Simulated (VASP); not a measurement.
# NbAu2 (P6/mmm) in VASP: further runs

NbAu2 is run at these levels: PBEsol; tasks: single point.

Everything below comes from runs of VASP 6.6.1. Logs are shortened: lines on timing, memory, paths and dates and some standing lists are left out, and cuts for length are marked.

## Step 1: The cell of the first run

The structure is hexagonal, space group P6/mmm (No. 191). The conventional cell has a = 4.610 Å, b = 4.610 Å, c = 2.720 Å, α = 90.00°, β = 90.00°, γ = 120.00°. Nb (site symmetry 6/mmm) has 2 Nb at 2.72 Å and 12 Au at 2.99 Å within 3.6 Å. Within 3.5 Å of Au (site symmetry -6m2) lie 5 Au at 2.66 to 2.72 Å and 6 Nb at 2.99 Å.

## Step 2: Single point, PBEsol

File INCAR:

```
PREC = Accurate ; ENCUT = 520
EDIFF = 1E-7 ; ISMEAR = 0
SIGMA = 0.1 ; LREAL = F
LASPH = T ; NELM = 60
ALGO = Normal ; ISIF = 2
LWAVE = F ; LCHARG = F
GGA = PS ; NBANDS = 24
```

File KPOINTS:

```
regular mesh
0
Gamma
  6 6 6
```

File POSCAR:

```
NbAu2
1.0
    4.6100000000      0.0000000000      0.0000000000
   -2.3050000000      3.9923771114      0.0000000000
    0.0000000000      0.0000000000      2.7200000000
Nb Au
1 2
Direct
    0.0000000000      0.0000000000      0.0000000000
    0.3333333333      0.6666666667      0.5000000000
    0.6666666667      0.3333333333      0.5000000000
```

Potentials or basis: VASP PAW PBE potentials, release 64 (Nb_sv, Au).

The run is started by

```
$ cat potpaw_PBE.64/Nb_sv/POTCAR potpaw_PBE.64/Au/POTCAR > POTCAR
$ mpirun -np 1 vasp_std > vasp.out
```

OUTCAR:

```text
PREC = Accurate
   ENCUT = 520
   EDIFF = 1E-7
   ISMEAR = 0
   LREAL = F
   LASPH = T
   NELM = 60
   ISIF = 2
   GGA = PS

 ion  position               nearest neighbor table
   1  0.000  0.000  0.000-   2 2.99   3 2.99   2 2.99   3 2.99   2 2.99   2 2.99   3 2.99   3 2.99
                             3 2.99   3 2.99   2 2.99   2 2.99
   2  0.333  0.667  0.500-   3 2.66   3 2.66   3 2.66   1 2.99   1 2.99   1 2.99   1 2.99   1 2.99
                             1 2.99
   3  0.667  0.333  0.500-   2 2.66   2 2.66   2 2.66   1 2.99   1 2.99   1 2.99   1 2.99   1 2.99
                             1 2.99

  LATTYP: Found a hexagonal cell.
 ALAT       =     4.6100000000
 C/A-ratio  =     0.5900216920

  Lattice vectors:

 A1 = (   4.6100000000,   0.0000000000,   0.0000000000)
 A2 = (  -2.3050000000,   3.9923771114,   0.0000000000)
 A3 = (   0.0000000000,   0.0000000000,   2.7200000000)

Analysis of symmetry for initial positions (statically):
=====================================================================
 Subroutine PRICEL returns:
 Original cell was already a primitive cell.

 Routine SETGRP: Setting up the symmetry group for a
 hexagonal supercell.

 Subroutine GETGRP returns: Found 24 space group operations
 (whereof 24 operations were pure point group operations)
 out of a pool of 24 trial point group operations.

The static configuration has the point symmetry D_6h.

Analysis of symmetry for dynamics (positions and initial velocities):
=====================================================================
 Subroutine PRICEL returns:
 Original cell was already a primitive cell.

 Routine SETGRP: Setting up the symmetry group for a
 hexagonal supercell.

 Subroutine GETGRP returns: Found 24 space group operations
 (whereof 24 operations were pure point group operations)
 out of a pool of 24 trial point group operations.

The dynamic configuration has the point symmetry D_6h.

 Subroutine INISYM returns: Found 24 space group operations
 (whereof 24 operations are pure point group operations),
 and found     1 'primitive' translations

----------------------------------------------------------------------------------------

                                     Primitive cell

  volume of cell :      50.0612

  direct lattice vectors                    reciprocal lattice vectors
     4.610000000  0.000000000  0.000000000     0.216919740  0.125238670  0.000000000
    -2.305000000  3.992377111  0.000000000     0.000000000  0.250477340  0.000000000
     0.000000000  0.000000000  2.720000000     0.000000000  0.000000000  0.367647059

  length of vectors
     4.610000000  4.610000000  2.720000000     0.250477340  0.250477340  0.367647059

  position of ions in fractional coordinates (direct lattice)
     0.000000000  0.000000000  0.000000000
     0.333333333  0.666666667  0.500000000
     0.666666667  0.333333333  0.500000000

  ion indices of the primitive-cell ions
   primitive index   ion index
                 1           1
                 2           2
                 3           3

----------------------------------------------------------------------------------------

 KPOINTS: regular mesh

Automatic generation of k-mesh.
 Grid dimensions read from file:
 generate k-points for:    6    6    6

 Generating k-lattice:

  Cartesian coordinates                     Fractional coordinates (reciprocal lattice)
     0.036153290  0.020873112  0.000000000     0.166666667  0.000000000  0.000000000
     0.000000000  0.041746223  0.000000000     0.000000000  0.166666667  0.000000000
     0.000000000  0.000000000  0.061274510     0.000000000  0.000000000  0.166666667

  Length of vectors
     0.041746223  0.041746223  0.061274510

  Shift w.r.t. Gamma in fractional coordinates (k-lattice)
     0.000000000  0.000000000  0.000000000

 Subroutine IBZKPT returns following result:
 ===========================================

 Found     28 irreducible k-points:

 Following reciprocal coordinates:
            Coordinates               Weight
  0.000000  0.000000  0.000000      1.000000
  0.166667  0.000000  0.000000      6.000000
  0.333333  0.000000  0.000000      6.000000
  0.500000 -0.000000  0.000000      3.000000
  0.166667  0.166667  0.000000      6.000000
  0.333333  0.166667  0.000000     12.000000
[... 16 lines left out ...]
  0.166667  0.000000  0.500000      6.000000
  0.333333  0.000000  0.500000      6.000000
 [... further k-points ...]
   k-points           NKPTS =     28   k-points in BZ     NKDIM =     28   number of bands    NBANDS=     24
   number of dos      NEDOS =    301   number of ions     NIONS =      3
   total plane-waves  NPLWV =  25920
   dimension x,y,z NGX =    36 NGY =   36 NGZ =   20
   dimension x,y,z NGXF=    72 NGYF=   72 NGZF=   40
   ions per type =               1   2
   NGX,Y,Z   is equivalent  to a cutoff of  12.98, 12.98, 12.22 a.u.
   NGXF,Y,Z  is equivalent  to a cutoff of  25.96, 25.96, 24.45 a.u.
 SYSTEM =  unknown system
   PREC   = accura    normal or accurate (medium, high low for compatibility)
   ISTART =      0    job   : 0-new  1-cont  2-samecut
   ICHARG =      2    charge: 1-file 2-atom 10-const
   ISPIN  =      1    spin polarized calculation?
   LNONCOLLINEAR =      F non collinear calculations
   LSORBIT =      F    spin-orbit coupling
   LASPH  =      T    aspherical Exc in radial PAW
   ENCUT  =  520.0 eV  38.22 Ry    6.18 a.u.   8.57  8.57  5.06*2*pi/ulx,y,z
   NELM   =     60;   NELMIN=  2; NELMDL= -5     # of ELM steps
   EDIFF  = 0.1E-06   stopping-criterion for ELM
   LREAL  =      F    real-space projection
   EDIFFG = 0.1E-05   stopping-criterion for IOM
   NSW    =      0    number of steps for IOM
   IBRION =     -1    ionic relax: 0-MD 1-quasi-New 2-CG
   NFREE  =      0    steps in history (QN), initial steepest desc. (CG)
   ISIF   =      2    stress and relaxation
   ISYM   =      2    0-nonsym 1-usesym 2-fastsym
   POTIM  = 0.5000    time-step for ionic-motion
   TEBEG  =    0.0;   TEEND  =   0.0 temperature during run
   PSTRESS=    0.0 pullay stress
   NELECT =      35.0000    total number of electrons
   NUPDOWN=      -1.0000    fix difference up-down
   EMIN   =  10.00;   EMAX   =-10.00  energy-range for DOS
   EFERMI =   0.00;   METHOD = LEGACY
   ISMEAR =     0;   SIGMA  =   0.10  broadening in eV -4-tet -1-fermi 0-gaus
   EFERMI_NEDOS =   21; number of points for ismear=-14 and -15
   IALGO  =     38    algorithm
   IMIX   =      4    mixing-type and parameters
     AMIX     =   0.40;   BMIX     =  1.00
     AMIX_MAG =   1.60;   BMIX_MAG =  1.00
  volume/ion in A,a.u.               =      16.69       112.61
  Fermi-wavevector in a.u.,A,eV,Ry     =   1.452994  2.745760 28.724491  2.111191
  Thomas-Fermi vector in A             =   2.570311
   LORBIT       =      0    0 simple, 1 ext, 2 COOP (PROOUT), +10 PAW based schemes
   GGA     = PS    functional components
   LHFCALC =     F    Hartree Fock is set to
   AEXX    =    0.0000 exact exchange contribution
   IVDW    =     0    specifies the selected vdW correction
   LEPSILON=     F    determine dielectric tensor
   LRPA    =     F    only Hartree local field effects (RPA)
 non-spin polarized calculation
 Gauss-broadening in eV      SIGMA  =   0.10
  energy-cutoff  :      520.00
  volume of cell :       50.06
 maximum number of plane-waves:      1384
 NGX is ok and might be reduce to    36
   NGX = 17   NGY = 17   NGZ = 11

 number of electron      34.9999994 magnetization

 Free energy of the ion-electron system (eV)
  ---------------------------------------------------
  ext. energy  EPLUGINS =         0.00000000
  ---------------------------------------------------
  free energy    TOTEN  =       -19.44333633 eV

  energy without entropy =      -19.44020730  energy(sigma->0) =      -19.44177182

 E-fermi :  11.0638     XC(G=0): -13.0384

 val. band max:       11.0303813749   @ k =   0.1667   0.0000   0.3333
 cond. band min:      11.2745041786   @ k =   0.3333   0.3333   0.3333
 fundamental gap:      0.2441228037
 Fermi energy:        11.0637645683

 k-point     1 :       0.0000    0.0000    0.0000
  band No.  band energies     occupation
      1     -44.1707      2.00000
      2     -20.3537      2.00000
      3     -20.3537      2.00000
      4     -19.2916      2.00000
      5       1.3120      2.00000
      6       3.8044      2.00000
[... 16 lines left out ...]
     23      17.3755      0.00000
     24      18.8115      0.00000

 k-point     2 :       0.1667    0.0000    0.0000
  band No.  band energies     occupation
      1     -44.1706      2.00000
      2     -20.3571      2.00000
      3     -20.3537      2.00000
      4     -19.2918      2.00000
      5       1.6449      2.00000
      6       3.9077      2.00000
[... 16 lines left out ...]
     23      15.5646      0.00000
     24      19.2648      0.00000

 k-point     3 :       0.3333    0.0000    0.0000
  band No.  band energies     occupation
      1     -44.1702      2.00000
      2     -20.3638      2.00000
      3     -20.3535      2.00000
      4     -19.2922      2.00000
      5       2.4887      2.00000
      6       3.8247      2.00000
[... 16 lines left out ...]
     23      16.5196      0.00000
     24      20.4503      0.00000
[... 514 lines left out ...]
 k-point    23 :       0.1667    0.0000    0.5000
  band No.  band energies     occupation
      1     -43.9947      2.00000
      2     -20.6548      2.00000
      3     -20.1846      2.00000
      4     -20.1844      2.00000
      5       3.9380      2.00000
      6       4.0077      2.00000
[... 16 lines left out ...]
     23      17.1782      0.00000
     24      17.9618      0.00000

 k-point    24 :       0.3333    0.0000    0.5000
  band No.  band energies     occupation
      1     -43.9947      2.00000
      2     -20.6523      2.00000
      3     -20.1867      2.00000
      4     -20.1860      2.00000
      5       3.9742      2.00000
      6       4.1036      2.00000
[... 16 lines left out ...]
     23      17.6042      0.00000
     24      19.1555      0.00000

 [... further k-points ...]

------------------------ aborting loop because EDIFF is reached ----------------------------------------

  FORCE on cell =-STRESS in cart. coord.  units (eV):
  Direction    XX          YY          ZZ          XY          YZ          ZX
  --------------------------------------------------------------------------------------
  -------------------------------------------------------------------------------------
  Total        0.3854166      0.3854166      0.0649255      0.0000000      0.0000000      0.0000000
  in kB       12.3350132     12.3350132      2.0779002      0.0000000      0.0000000      0.0000000
  external PRESSURE =       8.9159755 kB  Pullay stress =       0.0000000 kB

 VOLUME and BASIS-vectors are now :
 -----------------------------------------------------------------------------
  energy-cutoff  :      520.00
  volume of cell :       50.06
      direct lattice vectors                 reciprocal lattice vectors
     4.610000000  0.000000000  0.000000000     0.216919740  0.125238670  0.000000000
    -2.305000000  3.992377111  0.000000000     0.000000000  0.250477340  0.000000000
     0.000000000  0.000000000  2.720000000     0.000000000  0.000000000  0.367647059

 POSITION                                       TOTAL-FORCE (eV/Angst)
 -----------------------------------------------------------------------------------
      0.00000      0.00000      0.00000         0.000000      0.000000     -0.000000
     -0.00000      2.66158      1.36000         0.000000     -0.000000     -0.000000
      2.30500      1.33079      1.36000        -0.000000     -0.000000      0.000000
 -----------------------------------------------------------------------------------
    total drift:                                0.000000      0.000000     -0.000000

  FREE ENERGIE OF THE ION-ELECTRON SYSTEM (eV)
  ---------------------------------------------------
  free  energy   TOTEN  =       -19.4433363315 eV

  energy  without entropy=      -19.4402073016  energy(sigma->0) =      -19.44177182
```

It took 17 s on 1 thread of Intel Xeon Platinum 8559C (Emerald Rapids), shared host; peak memory 0.18 GiB.

Results:

| Property | Result |
| --- | --- |
| Free energy | -19.4433 eV |
| Pressure | 0.9 GPa |
| Band gap on the k mesh | zero (an odd number of electrons rules out a gap without spin polarisation) |

Stress tensor (GPa, compression positive):
```
1.23 0.00 0.00
0.00 1.23 0.00
0.00 0.00 0.21
```

Levels at points of the mesh, in eV from the Fermi level:
```csv
k point,band 15,band 16,band 17,band 18,band 19,band 20,band 21,band 22
"(0.00, 0.00, 0.00)",-3.16,-2.12,-2.01,-2.01,3.01,3.12,3.12,6.31
"(0.50, 0.00, 0.00)",-2.88,-2.63,-1.99,-0.53,0.82,0.96,2.78,3.19
"(0.00, 0.00, 0.50)",-1.64,0.41,0.41,0.65,1.96,1.96,5.78,6.35
"(0.50, 0.00, 0.50)",-2.23,-0.79,-0.76,0.63,1.15,1.52,2.91,4.72
```

Caveat: the k points lie up to 0.38 Å⁻¹ apart, too coarse for converged energies and pressures of a metal; the PAW data sets were made with another functional, which shifts forces and pressure a little; spin-orbit coupling is left out, which moves the levels of the heavy elements.

(Part 1 of 2 ends here.)

The gap in the log of VASP goes by the Fermi energy; the results here count the filled bands.